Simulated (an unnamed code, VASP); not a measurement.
## Sc2Si2O7 (C2/m) in two plane-wave programs

Aim: how closely do two programs agree when they are given the same cell, functional and k mesh? The cell is taken from a series of runs on this material, whose earlier steps may have relaxed, scaled, displaced or heated it; both programs get it as it stands.

Program: the unnamed code. Level of theory: plane waves, with VASP 6.6.1 beside it; HSE06. Results are calculated unless marked as measured.

**1. Starting point**

Symmetry: C2/m, No. 12, monoclinic system. The conventional cell has a = 6.479 Å, b = 8.489 Å, c = 4.695 Å, α = 90.00°, β = 102.67°, γ = 90.00°. Nearest to Sc lie 6 O at 2.07 to 2.17 Å. Si has 4 O at 1.62 to 1.64 Å nearest. Nearest to O lie 1 Si at 1.64 Å and 2 Sc at 2.07 to 2.17 Å. Nearest to O lie 2 Si at 1.62 Å. Nearest to O lie 1 Si at 1.64 Å and 2 Sc at 2.09 Å. Farther neighbours and most contacts between anions are not listed.

**2. VASP: single point, HSE06**

A single point takes one fixed geometry, so differences don't come from the geometry; what else differs is listed under the comparison.

Lines of VASP's logs that name or quote its potential files are left out.

The run reads the wave functions of an earlier VASP run, which isn't shown here.

Input file INCAR:

```
SYSTEM = Sc2Si2O7
PREC = Accurate
ENCUT = 520
EDIFF = 1E-06
NELM = 100
ISMEAR = 0
SIGMA = 0.01
LREAL = .FALSE.
ALGO = Normal
LHFCALC = .TRUE.
AEXX = 0.25
GGA = PE
HFSCREEN = 0.208
LASPH = .TRUE.
NBANDS = 47
PRECFOCK = Fast
LORBIT = 11
LWAVE = .FALSE.
LCHARG = .FALSE.
ISIF = 2
```

Input file POSCAR:

```
Sc2Si2O7
1.0
    3.2397032300     -4.2446109600     -0.0007381100
    3.2397032300      4.2446109600     -0.0007381100
   -1.0284749650      0.0000000000      4.5811432050
Sc Si O
2 2 7
Direct
    0.3095500000      0.6904500000      0.0000000000
    0.6904500000      0.3095500000      0.0000000000
    0.2261000000      0.2261000000      0.4072800000
    0.7739000000      0.7739000000      0.5927200000
    0.9224000000      0.6047600000      0.7881400000
    0.3952400000      0.0776000000      0.2118600000
    0.0776000000      0.3952400000      0.2118600000
    0.6047600000      0.9224000000      0.7881400000
    0.0000000000      0.0000000000      0.5000000000
    0.6030900000      0.6030900000      0.2785700000
    0.3969100000      0.3969100000      0.7214300000
```

Input file KPOINTS:

```
Automatic mesh
0
Gamma
2 2 2
0 0 0
```

The projector-augmented-wave data sets are Sc_sv, Si and O (PBE family, release 64).

The run is started by

```bash
> export OMP_NUM_THREADS=3
> mpirun -np 1 vasp_std
```

Numbers of over 12 decimals in the logs are rounded to 6 here.

What it wrote:

```text
[banner, memory and clock lines left out]
running    1 mpi-ranks, on    1 nodes
 distrk:  each k-point on    1 cores,    1 groups
 distr:  one band on    1 cores,    1 groups
 Offloading initialized ...    1 GPUs detected
 POSCAR found type information on POSCAR ScSiO
 POSCAR found :  3 types and      11 ions
 LDA part: xc-table for (Slater+PW92), standard interpolation
 found WAVECAR, reading the header
 POSCAR, INCAR and KPOINTS ok, starting setup
 FFT: planning ... GRIDC
 FFT: planning ... GRID_SOFT
 FFT: planning ... GRID
 reading WAVECAR
 the WAVECAR file was read successfully
 initial charge from wavefunction
 entering main loop
       N       E                     dE             d eps       ncg     rms          rms(c)
DAV:   1    -0.113508696887E+03   -0.11351E+03   -0.23511E+00   835   0.170E+01    0.507E+00
DAV:   2    -0.113459182371E+03    0.49515E-01   -0.24546E-01   785   0.427E+00    0.340E+00
DAV:   3    -0.113448700304E+03    0.10482E-01   -0.42741E-02   824   0.203E+00    0.224E+00
DAV:   4    -0.113446826713E+03    0.18736E-02   -0.46054E-03   912   0.606E-01    0.133E+00
DAV:   5    -0.113445809724E+03    0.10170E-02   -0.17737E-03   840   0.244E-01    0.755E-01
DAV:   6    -0.113445572884E+03    0.23684E-03   -0.24050E-04   920   0.105E-01    0.432E-01
DAV:   7    -0.113445487421E+03    0.85463E-04   -0.58608E-05   880   0.609E-02    0.246E-01
DAV:   8    -0.113445467175E+03    0.20247E-04   -0.23050E-05   856   0.324E-02    0.140E-01
DAV:   9    -0.113445462040E+03    0.51352E-05   -0.41112E-06   680   0.162E-02    0.802E-02
DAV:  10    -0.113445461242E+03    0.79770E-06   -0.25864E-06   544   0.120E-02
   1 F= -.11344546E+03 E0= -.11344546E+03  d E =-.208658E-45
```

OUTCAR, selected parts (step 2):

```text
ion  position               nearest neighbor table
   1  0.310  0.690  0.000-   5 2.07   6 2.07  10 2.09  11 2.09   7 2.17   8 2.17   2 3.23   2 3.39
                             2 3.39
   2  0.690  0.310  0.000-   7 2.07   8 2.07  10 2.09  11 2.09   5 2.17   6 2.17   1 3.23   1 3.39
                             1 3.39
   3  0.226  0.226  0.407-   9 1.62  11 1.64   6 1.64   7 1.64
   4  0.774  0.774  0.593-   9 1.62  10 1.64   5 1.64   8 1.64
   5  0.922  0.605  0.788-   4 1.64   1 2.07   2 2.17
   6  0.395  0.078  0.212-   3 1.64   1 2.07   2 2.17
   7  0.078  0.395  0.212-   3 1.64   2 2.07   1 2.17
   8  0.605  0.922  0.788-   4 1.64   2 2.07   1 2.17
   9  0.000  0.000  0.500-   3 1.62   4 1.62
  10  0.603  0.603  0.279-   4 1.64   2 2.09   1 2.09
  11  0.397  0.397  0.721-   3 1.64   2 2.09   1 2.09

  LATTYP: Found a base centered monoclinic cell.
 ALAT       =     6.4794066282
 B/A-ratio  =     1.3101850844
 C/A-ratio  =     0.7246298310
 COS(beta)  =    -0.2192718007

 Subroutine GETGRP returns: Found  4 space group operations
 (whereof  4 operations were pure point group operations)

The static configuration has the point symmetry C_2h.

 Found      6 irreducible k-points:

   k-points           NKPTS =      6   k-points in BZ     NKDIM =      8   number of bands    NBANDS=     47

   dimension x,y,z NGX =    40 NGY =   40 NGZ =   36
   dimension x,y,z NGXF=    80 NGYF=   80 NGZF=   72

   ENCUT  =  520.0 eV  38.22 Ry    6.18 a.u.   9.93  9.93  8.73*2*pi/ulx,y,z

   NELECT =      72.0000    total number of electrons

 k-points in reciprocal lattice and weights: Automatic mesh
   0.00000000  0.00000000  0.00000000       0.125
   0.50000000  0.00000000  0.00000000       0.250
   0.50000000  0.50000000  0.00000000       0.125
   0.00000000  0.00000000  0.50000000       0.125
   0.50000000  0.00000000  0.50000000       0.250
   0.50000000  0.50000000  0.50000000       0.125

  exchange ACFDT corr.  =         0.00000000  see jH, gK, PRB 81, 115126

 average (electrostatic) potential at core
       1 -41.5547       2 -41.5547       3 -81.2603       4 -81.2603       5 -64.3714
       6 -64.3714       7 -64.3714       8 -64.3714       9 -64.7658      10 -64.4484
      11 -64.4484

 E-fermi :   1.5615

 k-point     1 :       0.0000    0.0000    0.0000
  band No.  band energies     occupation
    ...
     32       0.3857      2.00000
     33       0.5092      2.00000
     34       0.8685      2.00000
     35       0.9500      2.00000
     36       1.4625      2.00000
     37       8.3267      0.00000
     38       8.5825      0.00000
     39       8.8973      0.00000
     40       8.9998      0.00000
     41       9.1147      0.00000
    ...

 k-point     2 :       0.5000    0.0000    0.0000
  band No.  band energies     occupation
    ...
     32       0.3847      2.00000
     33       0.5752      2.00000
     34       0.7879      2.00000
     35       1.1214      2.00000
     36       1.1278      2.00000
     37       8.4051      0.00000
     38       8.4757      0.00000
     39       8.9271      0.00000
     40       9.0480      0.00000
     41       9.1370      0.00000
    ...

 k-point     3 :       0.5000    0.5000    0.0000
  band No.  band energies     occupation
    ...
     32       0.1829      2.00000
     33       0.3155      2.00000
     34       0.6495      2.00000
     35       0.7103      2.00000
     36       1.2931      2.00000
     37       7.9105      0.00000
     38       8.7391      0.00000
     39       8.7559      0.00000
     40       9.0208      0.00000
     41       9.0333      0.00000
    ...

  Total        0.2884755      0.0873194     -0.3027430      0.0000000      0.0000000      0.0311455
  in kB        3.6685524      1.1104440     -3.8499929      0.0000000      0.0000000      0.3960780
  external PRESSURE =       0.3096678 kB  Pullay stress =       0.0000000 kB

  energy-cutoff  :      520.00
  volume of cell :      125.99
      direct lattice vectors                 reciprocal lattice vectors
     3.239703230 -4.244610960 -0.000738110     0.154343019 -0.117796426  0.034650288
     3.239703230  4.244610960 -0.000738110     0.154343019  0.117796426  0.034650288
    -1.028474965  0.000000000  4.581143205     0.000049735  0.000000000  0.218297291

 POSITION                                       TOTAL-FORCE (eV/Angst)
 -----------------------------------------------------------------------------------
      3.23970      1.61677     -0.00074         0.000000      0.008263      0.000000
      3.23970     -1.61677     -0.00074         0.000000     -0.008263      0.000000
      1.04612      0.00000      1.86547        -0.064059      0.000000      0.053364
      4.40481      0.00000      2.71419         0.064059      0.000000     -0.053364
      4.13696     -1.34826      3.60945         0.075558      0.408117     -0.284928
      1.31397     -1.34826      0.97021        -0.075558      0.408117      0.284928
      1.31397      1.34826      0.97021        -0.075558     -0.408117      0.284928
      4.13696      1.34826      3.60945         0.075558     -0.408117     -0.284928
     -0.51424      0.00000      2.29057         0.000000      0.000000      0.000000
      3.62116      0.00000      1.27528         0.250374      0.000000      0.462978
      1.82977      0.00000      3.30439        -0.250374      0.000000     -0.462978
 -----------------------------------------------------------------------------------
    total drift:                               -0.000009      0.000002      0.000014

  FREE ENERGIE OF THE ION-ELECTRON SYSTEM (eV)
  ---------------------------------------------------
  free  energy   TOTEN  =      -113.4454612419 eV

  energy  without entropy=     -113.4454612419  energy(sigma->0) =     -113.44546124

 total charge
# of ion       s       p       d       tot
------------------------------------------
    1        2.198   6.250   0.898   9.346
    2        2.198   6.250   0.898   9.346
    3        0.661   0.995   0.000   1.655
    4        0.661   0.995   0.000   1.655
    5        1.561   3.631   0.000   5.192
    6        1.561   3.631   0.000   5.192
    7        1.561   3.631   0.000   5.192
    8        1.561   3.631   0.000   5.192
    9        1.553   3.744   0.000   5.298
   10        1.562   3.653   0.000   5.215
   11        1.562   3.653   0.000   5.215
--------------------------------------------------
tot         16.640  40.062   1.797  58.499

[... 3 further parts left out ...]
```

The run ends at a pressure of 0.03 GPa, with forces up to 0.53 eV/Å.

(Part 1 of 2 ends here.)

[Lines on the potential files, build, host, timing and source positions are cut from VASP's logs without a mark.]

[Logs are printed without paths, hosts, clocks, repeated set-up lines and the standing remarks that a program may print on its own settings, such as how far it seeks lower states.]

[Hosts, paths, dates, database ids (printed as entryN), source tags and the programs' standing remarks are cut or masked in the printed files.]

[VASP runs that did not converge can be left out without a line of their own.]
